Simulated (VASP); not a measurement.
# LiFeF4 (Amm2) in VASP: single point with PBEsol+U

Aim: the single point of LiFeF4 with PBEsol+U.

Everything below comes from runs of VASP 6.6.1. Logs are shortened: lines on timing, memory, paths and dates and some standing lists are left out, and cuts for length are marked.

## 1. Starting point

Symmetry: Amm2, No. 38, orthorhombic system. Conventional cell: a = 3.036 Å, b = 6.355 Å, c = 6.609 Å, α = 90.00°, β = 90.00°, γ = 90.00°. Li (site symmetry mm2) is surrounded by 6 F at 2.00 to 2.03 Å. Fe (site symmetry mm2) is surrounded by 6 F at 1.88 to 1.99 Å. F (site symmetry m) has 1 Fe at 1.88 Å and 2 Li at 2.00 Å as nearest neighbours. F (site symmetry mm2) has 2 Fe at 1.99 Å and 1 Li at 2.02 Å as nearest neighbours. F (site symmetry m) has 1 Fe at 1.88 Å and 2 Li at 2.00 Å as nearest neighbours. F (site symmetry mm2) has 2 Fe at 1.99 Å and 1 Li at 2.03 Å as nearest neighbours.

The cell comes from a database or a generator and needn't be the stable form of this composition.

## 2. Single point, PBEsol+U, collinear spin, twin_end start

The input, INCAR:

```
SYSTEM = LiFeF4
ALGO = Normal
EDIFF = 1E-6
ENCUT = 520
GGA = PS
ISIF = 2
ISMEAR = -1
ISPIN = 2
KPAR = 4
LASPH = .True.
LCHARG = .False.
LDAU = .True.
LDAUJ = 0 0 0
LDAUL = -1 2 -1
LDAUPRINT = 1
LDAUTYPE = 2
LDAUU = 0 3.15 0
LMAXMIX = 4
LORBIT = 11
LREAL = .False.
LWAVE = .False.
MAGMOM = 0 0 4.3 -4.3 0.14 -0.14 0 0 0.14 -0.14 0 0
NBANDS = 55
NELM = 150
PREC = Accurate
SIGMA = 0.1
```

The input, KPOINTS:

```
k-points
0
Gamma
  6 6 6
  0 0 0
```

The input, POSCAR:

```
LiFeF4
1.0
    6.0718687442      0.0000000000      0.0000000000
    0.0000000000      3.1774919969      3.3047345672
    3.0359343721     -3.1774919969      3.3047345672
Li Fe F
2 2 8
Direct
    0.7514219050      0.9971561900      0.9971561900
    0.2514219050      0.9971561900      0.9971561900
    0.7519358500      0.4961283000      0.4961283000
    0.2519358500      0.4961283000      0.4961283000
    0.8998252750      0.7913529600      0.2003494500
    0.3998252750      0.7913529600      0.2003494500
    0.0988403000      0.3023194000      0.3023194000
    0.5988403000      0.3023194000      0.3023194000
    0.6043235200      0.2003494500      0.7913529600
    0.1043235200      0.2003494500      0.7913529600
    0.9051568200      0.6896863600      0.6896863600
    0.4051568200      0.6896863600      0.6896863600
```

Potentials or basis: VASP PAW PBE potentials, release 64 (Li_sv, Fe, F).

The run is started by

```
$ cat potpaw_PBE.64/Li_sv/POTCAR potpaw_PBE.64/Fe/POTCAR potpaw_PBE.64/F/POTCAR > POTCAR
$ mpirun -np 4 vasp_std > vasp.out
```

OUTCAR:

```text
SYSTEM = LiFeF4
   EDIFF = 1E-6
   ENCUT = 520
   GGA = PS
   ISIF = 2
   ISMEAR = -1
   ISPIN = 2
   LASPH = .True.
   LORBIT = 11
   LREAL = .False.
   NELM = 150
   PREC = Accurate

 ion  position               nearest neighbor table
   1  0.751  0.997  0.997-   5 2.00  10 2.00   9 2.00   6 2.00   8 2.02  11 2.03
   2  0.251  0.997  0.997-   6 2.00   9 2.00  10 2.00   5 2.00   7 2.02  12 2.03
   3  0.752  0.496  0.496-   5 1.88   9 1.88  11 1.99  12 1.99   7 1.99   8 1.99   4 3.04   4 3.04

   4  0.252  0.496  0.496-   6 1.88  10 1.88  11 1.99  12 1.99   8 1.99   7 1.99   3 3.04   3 3.04

   5  0.900  0.791  0.200-   3 1.88   1 2.00   2 2.00
   6  0.400  0.791  0.200-   4 1.88   2 2.00   1 2.00
   7  0.099  0.302  0.302-   3 1.99   4 1.99   2 2.02
   8  0.599  0.302  0.302-   4 1.99   3 1.99   1 2.02
   9  0.604  0.200  0.791-   3 1.88   2 2.00   1 2.00
  10  0.104  0.200  0.791-   4 1.88   1 2.00   2 2.00
  11  0.905  0.690  0.690-   3 1.99   4 1.99   1 2.03
  12  0.405  0.690  0.690-   3 1.99   4 1.99   2 2.03

  LATTYP: Found a base centered monoclinic cell.
 ALAT       =     9.1690186934
 B/A-ratio  =     0.6622157667
 C/A-ratio  =     0.5000000000
 COS(beta)  =    -0.0392437874

  Lattice vectors:

 A1 = (   3.0359343721,   3.1774919969,  -3.3047345672)
 A2 = (  -3.0359343721,   3.1774919969,  -3.3047345672)
 A3 = (   0.0000000000,   3.1774919969,   3.3047345672)

Analysis of symmetry for initial positions (statically):
=====================================================================
 Subroutine PRICEL returns following result:

  LATTYP: Found a base centered orthorhombic cell.
 ALAT       =     6.3549839938
 B/A-ratio  =     1.0400449696
 C/A-ratio  =     0.4777249439
[... 12 lines left out ...]
 Subroutine GETGRP returns: Found  2 space group operations
 (whereof  2 operations were pure point group operations)
 out of a pool of  4 trial point group operations.

The static configuration has the point symmetry C_1h.

Analysis of symmetry for dynamics (positions and initial velocities):
=====================================================================
 Subroutine PRICEL returns following result:

  LATTYP: Found a base centered orthorhombic cell.
 ALAT       =     6.3549839938
 B/A-ratio  =     1.0400449696
[... 265 lines left out ...]
  ext. energy  EPLUGINS =         0.00000000
  ---------------------------------------------------
  free energy    TOTEN  =       -64.03657469 eV

  energy without entropy =      -64.03656874  energy(sigma->0) =      -64.03657172

 E-fermi :   0.3048     XC(G=0): -10.1180

 val. band max:       -0.9919297245   @ k =   0.5000   0.0000  -0.0000
 cond. band min:       1.6901835176   @ k =   0.0000   0.5000  -0.0000
 fundamental gap:      2.6821132421
 Fermi energy:         0.3048234435

 spin component 1

 k-point     1 :       0.0000    0.0000    0.0000
  band No.  band energies     occupation
      1     -41.5667      1.00000
      2     -41.5544      1.00000
      3     -22.6325      1.00000
      4     -22.1877      1.00000
      5     -22.0552      1.00000
      6     -21.9836      1.00000
[... 2585 lines left out ...]
     50      12.6985      0.00000
     51      13.1308      0.00000

 [... further k-points ...]

 [bands above 51 left out]

------------------------ aborting loop because EDIFF is reached ----------------------------------------

  FORCE on cell =-STRESS in cart. coord.  units (eV):
  Direction    XX          YY          ZZ          XY          YZ          ZX
  --------------------------------------------------------------------------------------
  -------------------------------------------------------------------------------------
  Total        0.3467234     -0.4719057      0.0966744      0.0000000     -0.0048083      0.0000000
  in kB        4.3563253     -5.9291491      1.2146434      0.0000000     -0.0604126      0.0000000
  external PRESSURE =      -0.1193935 kB  Pullay stress =       0.0000000 kB

 VOLUME and BASIS-vectors are now :
 -----------------------------------------------------------------------------
  energy-cutoff  :      520.00
  volume of cell :      127.52
      direct lattice vectors                 reciprocal lattice vectors
     6.071868744  0.000000000  0.000000000     0.164693942  0.078678404 -0.075649041
     0.000000000  3.177491997  3.304734567     0.000000000  0.157356809  0.151298082
     3.035934372 -3.177491997  3.304734567     0.000000000 -0.157356809  0.151298082

 POSITION                                       TOTAL-FORCE (eV/Angst)
 -----------------------------------------------------------------------------------
      7.58984      0.00000      6.59067        -0.000000      0.000078     -0.019028
      4.55390      0.00000      6.59067        -0.000000      0.000078     -0.019028
      6.07187      0.00000      3.27914        -0.000000     -0.000422      0.004454
      3.03593      0.00000      3.27914        -0.000000     -0.000422      0.004454
      6.07187      1.87791      3.27731        -0.000000     -0.209480      0.007625
      3.03593      1.87791      3.27731        -0.000000     -0.209480      0.007625
      1.51797      0.00000      1.99817        -0.000000     -0.000738      0.236351
      4.55390      0.00000      1.99817        -0.000000     -0.000738      0.236351
      6.07187     -1.87791      3.27731         0.000000      0.208892      0.001643
      3.03593     -1.87791      3.27731         0.000000      0.208892      0.001643
      7.58984      0.00000      4.55846        -0.000000      0.001670     -0.231046
      4.55390      0.00000      4.55846        -0.000000      0.001670     -0.231046
 -----------------------------------------------------------------------------------
    total drift:                                0.000074      0.002551      0.001706

  FREE ENERGIE OF THE ION-ELECTRON SYSTEM (eV)
  ---------------------------------------------------
  free  energy   TOTEN  =       -64.0365746930 eV

  energy  without entropy=      -64.0365687447  energy(sigma->0) =      -64.03657172

 total charge

# of ion       s       p       d       tot
------------------------------------------
    1        2.012   0.044   0.000   2.056
    2        2.012   0.044   0.000   2.056
    3        0.359   0.539   5.769   6.667
    4        0.359   0.539   5.769   6.667
    5        1.734   4.360   0.000   6.095
    6        1.734   4.360   0.000   6.095
    7        1.737   4.354   0.000   6.091
    8        1.737   4.354   0.000   6.091
    9        1.734   4.360   0.000   6.095
   10        1.734   4.360   0.000   6.095
   11        1.737   4.353   0.000   6.090
   12        1.737   4.353   0.000   6.090
--------------------------------------------------
tot         18.626  36.022  11.538  66.187

 magnetization (x)

# of ion       s       p       d       tot
------------------------------------------
    1        0.000   0.000   0.000   0.000
    2        0.000   0.000   0.000   0.000
    3        0.017   0.017   4.301   4.335
    4       -0.017  -0.017  -4.301  -4.335
    5        0.002   0.118   0.000   0.121
    6       -0.002  -0.118   0.000  -0.121
    7        0.000   0.000   0.000   0.000
    8        0.000   0.000   0.000   0.000
    9        0.002   0.118   0.000   0.121
   10       -0.002  -0.118   0.000  -0.121
   11        0.000   0.000   0.000   0.000
   12        0.000   0.000   0.000   0.000
--------------------------------------------------
tot          0.000   0.000   0.000   0.000
```

OSZICAR:

```text
N       E                     dE             d eps       ncg     rms          rms(c)
DAV:   1     0.998074669486E+03    0.99807E+03   -0.37289E+04 14960   0.157E+03
DAV:   2     0.538060975126E+02   -0.94427E+03   -0.85252E+03 15842   0.451E+02
DAV:   3    -0.702950436827E+02   -0.12410E+03   -0.12146E+03 17360   0.185E+02
DAV:   4    -0.781847583357E+02   -0.78897E+01   -0.78408E+01 23000   0.407E+01
DAV:   5    -0.786881901554E+02   -0.50343E+00   -0.50137E+00 24656   0.795E+00    0.367E+01
DAV:   6    -0.637880480535E+02    0.14900E+02   -0.56668E+01 21482   0.738E+01    0.497E+01
DAV:   7    -0.644081547999E+02   -0.62011E+00   -0.62808E+00 17534   0.140E+01    0.293E+01
DAV:   8    -0.641217882873E+02    0.28637E+00   -0.81242E-01 23121   0.747E+00    0.188E+01
DAV:   9    -0.640408060719E+02    0.80982E-01   -0.26756E-01 23519   0.595E+00    0.175E+00
DAV:  10    -0.640395239693E+02    0.12821E-02   -0.62867E-02 21423   0.300E+00    0.757E-01
DAV:  11    -0.640357359236E+02    0.37880E-02   -0.29873E-02 20686   0.201E+00    0.416E-01
DAV:  12    -0.640364195838E+02   -0.68366E-03   -0.35425E-03 21112   0.613E-01    0.162E-01
DAV:  13    -0.640365406480E+02   -0.12106E-03   -0.76592E-04 20171   0.330E-01    0.101E-01
DAV:  14    -0.640365683977E+02   -0.27750E-04   -0.20989E-04 17347   0.876E-02    0.434E-02
DAV:  15    -0.640365739413E+02   -0.55436E-05   -0.16366E-05 22296   0.254E-02    0.861E-03
DAV:  16    -0.640365746930E+02   -0.75169E-06   -0.18320E-06 13619   0.939E-03
   1 F= -.64036575E+02 E0= -.64036572E+02  d E =-.594829E-05  mag=     0.0000
```

stdout:

```text
POSCAR found type information on POSCAR LiFeF
 POSCAR found :  3 types and      12 ions
 scaLAPACK will be used
 -----------------------------------------------------------------------------
|                                                                             |
|                                                                             |
|     You enforced a specific xc type in the INCAR file but a different       |
|     I HOPE YOU KNOW WHAT YOU ARE DOING!                                     |
|                                                                             |
 -----------------------------------------------------------------------------

 LDA part: xc-table for (Slater+PW92), standard interpolation
 POSCAR, INCAR and KPOINTS ok, starting setup
 FFT: planning ... GRIDC
 FFT: planning ... GRID_SOFT
 FFT: planning ... GRID
 WAVECAR not read
 entering main loop
```

Run time: 3.5 min. Hardware: 4 MPI ranks of AMD EPYC 9R45 (Zen 5), shared host; peak memory 0.72 GiB.

What came out:

- Free energy: -64.0366 eV
- Largest force: 0.236 eV/Å
- Band gap on the k mesh: 2.68 eV
- Net moment: 0.00 μB per cell
- Site moments: Li +0.00; Fe +4.33, -4.33; F +0.12, -0.12, +0.00 μB
- Valence electrons inside the program's atomic spheres: Li 2.06; Fe 6.67; F 6.09

Forces in eV/Å, atoms in the order of the input:
```
Li   0.000  0.000 -0.019
Li   0.000  0.000 -0.019
Fe   0.000  0.000  0.004
Fe   0.000  0.000  0.004
F    0.000 -0.209  0.008
F    0.000 -0.209  0.008
F    0.000 -0.001  0.236
F    0.000 -0.001  0.236
F    0.000  0.209  0.002
F    0.000  0.209  0.002
F    0.000  0.002 -0.231
F    0.000  0.002 -0.231
```

Eigenvalues of the final occupation matrices:
```tsv
site	spin	trace	eigenvalues
site 3 d	1	5.05	0.98 0.98 0.98 1.04 1.07
site 3 d	2	0.75	0.06 0.09 0.10 0.21 0.28
site 4 d	1	0.75	0.06 0.09 0.10 0.21 0.28
site 4 d	2	5.05	0.98 0.98 0.98 1.04 1.07
```

Caveat: the cutoff is under 1.25 times the usual one of these potentials, so pressure, stress and relaxed cells hold a basis-set (Pulay) error; the PAW data sets were made with another functional, which shifts forces and pressure a little. A k mesh can miss the band edges.
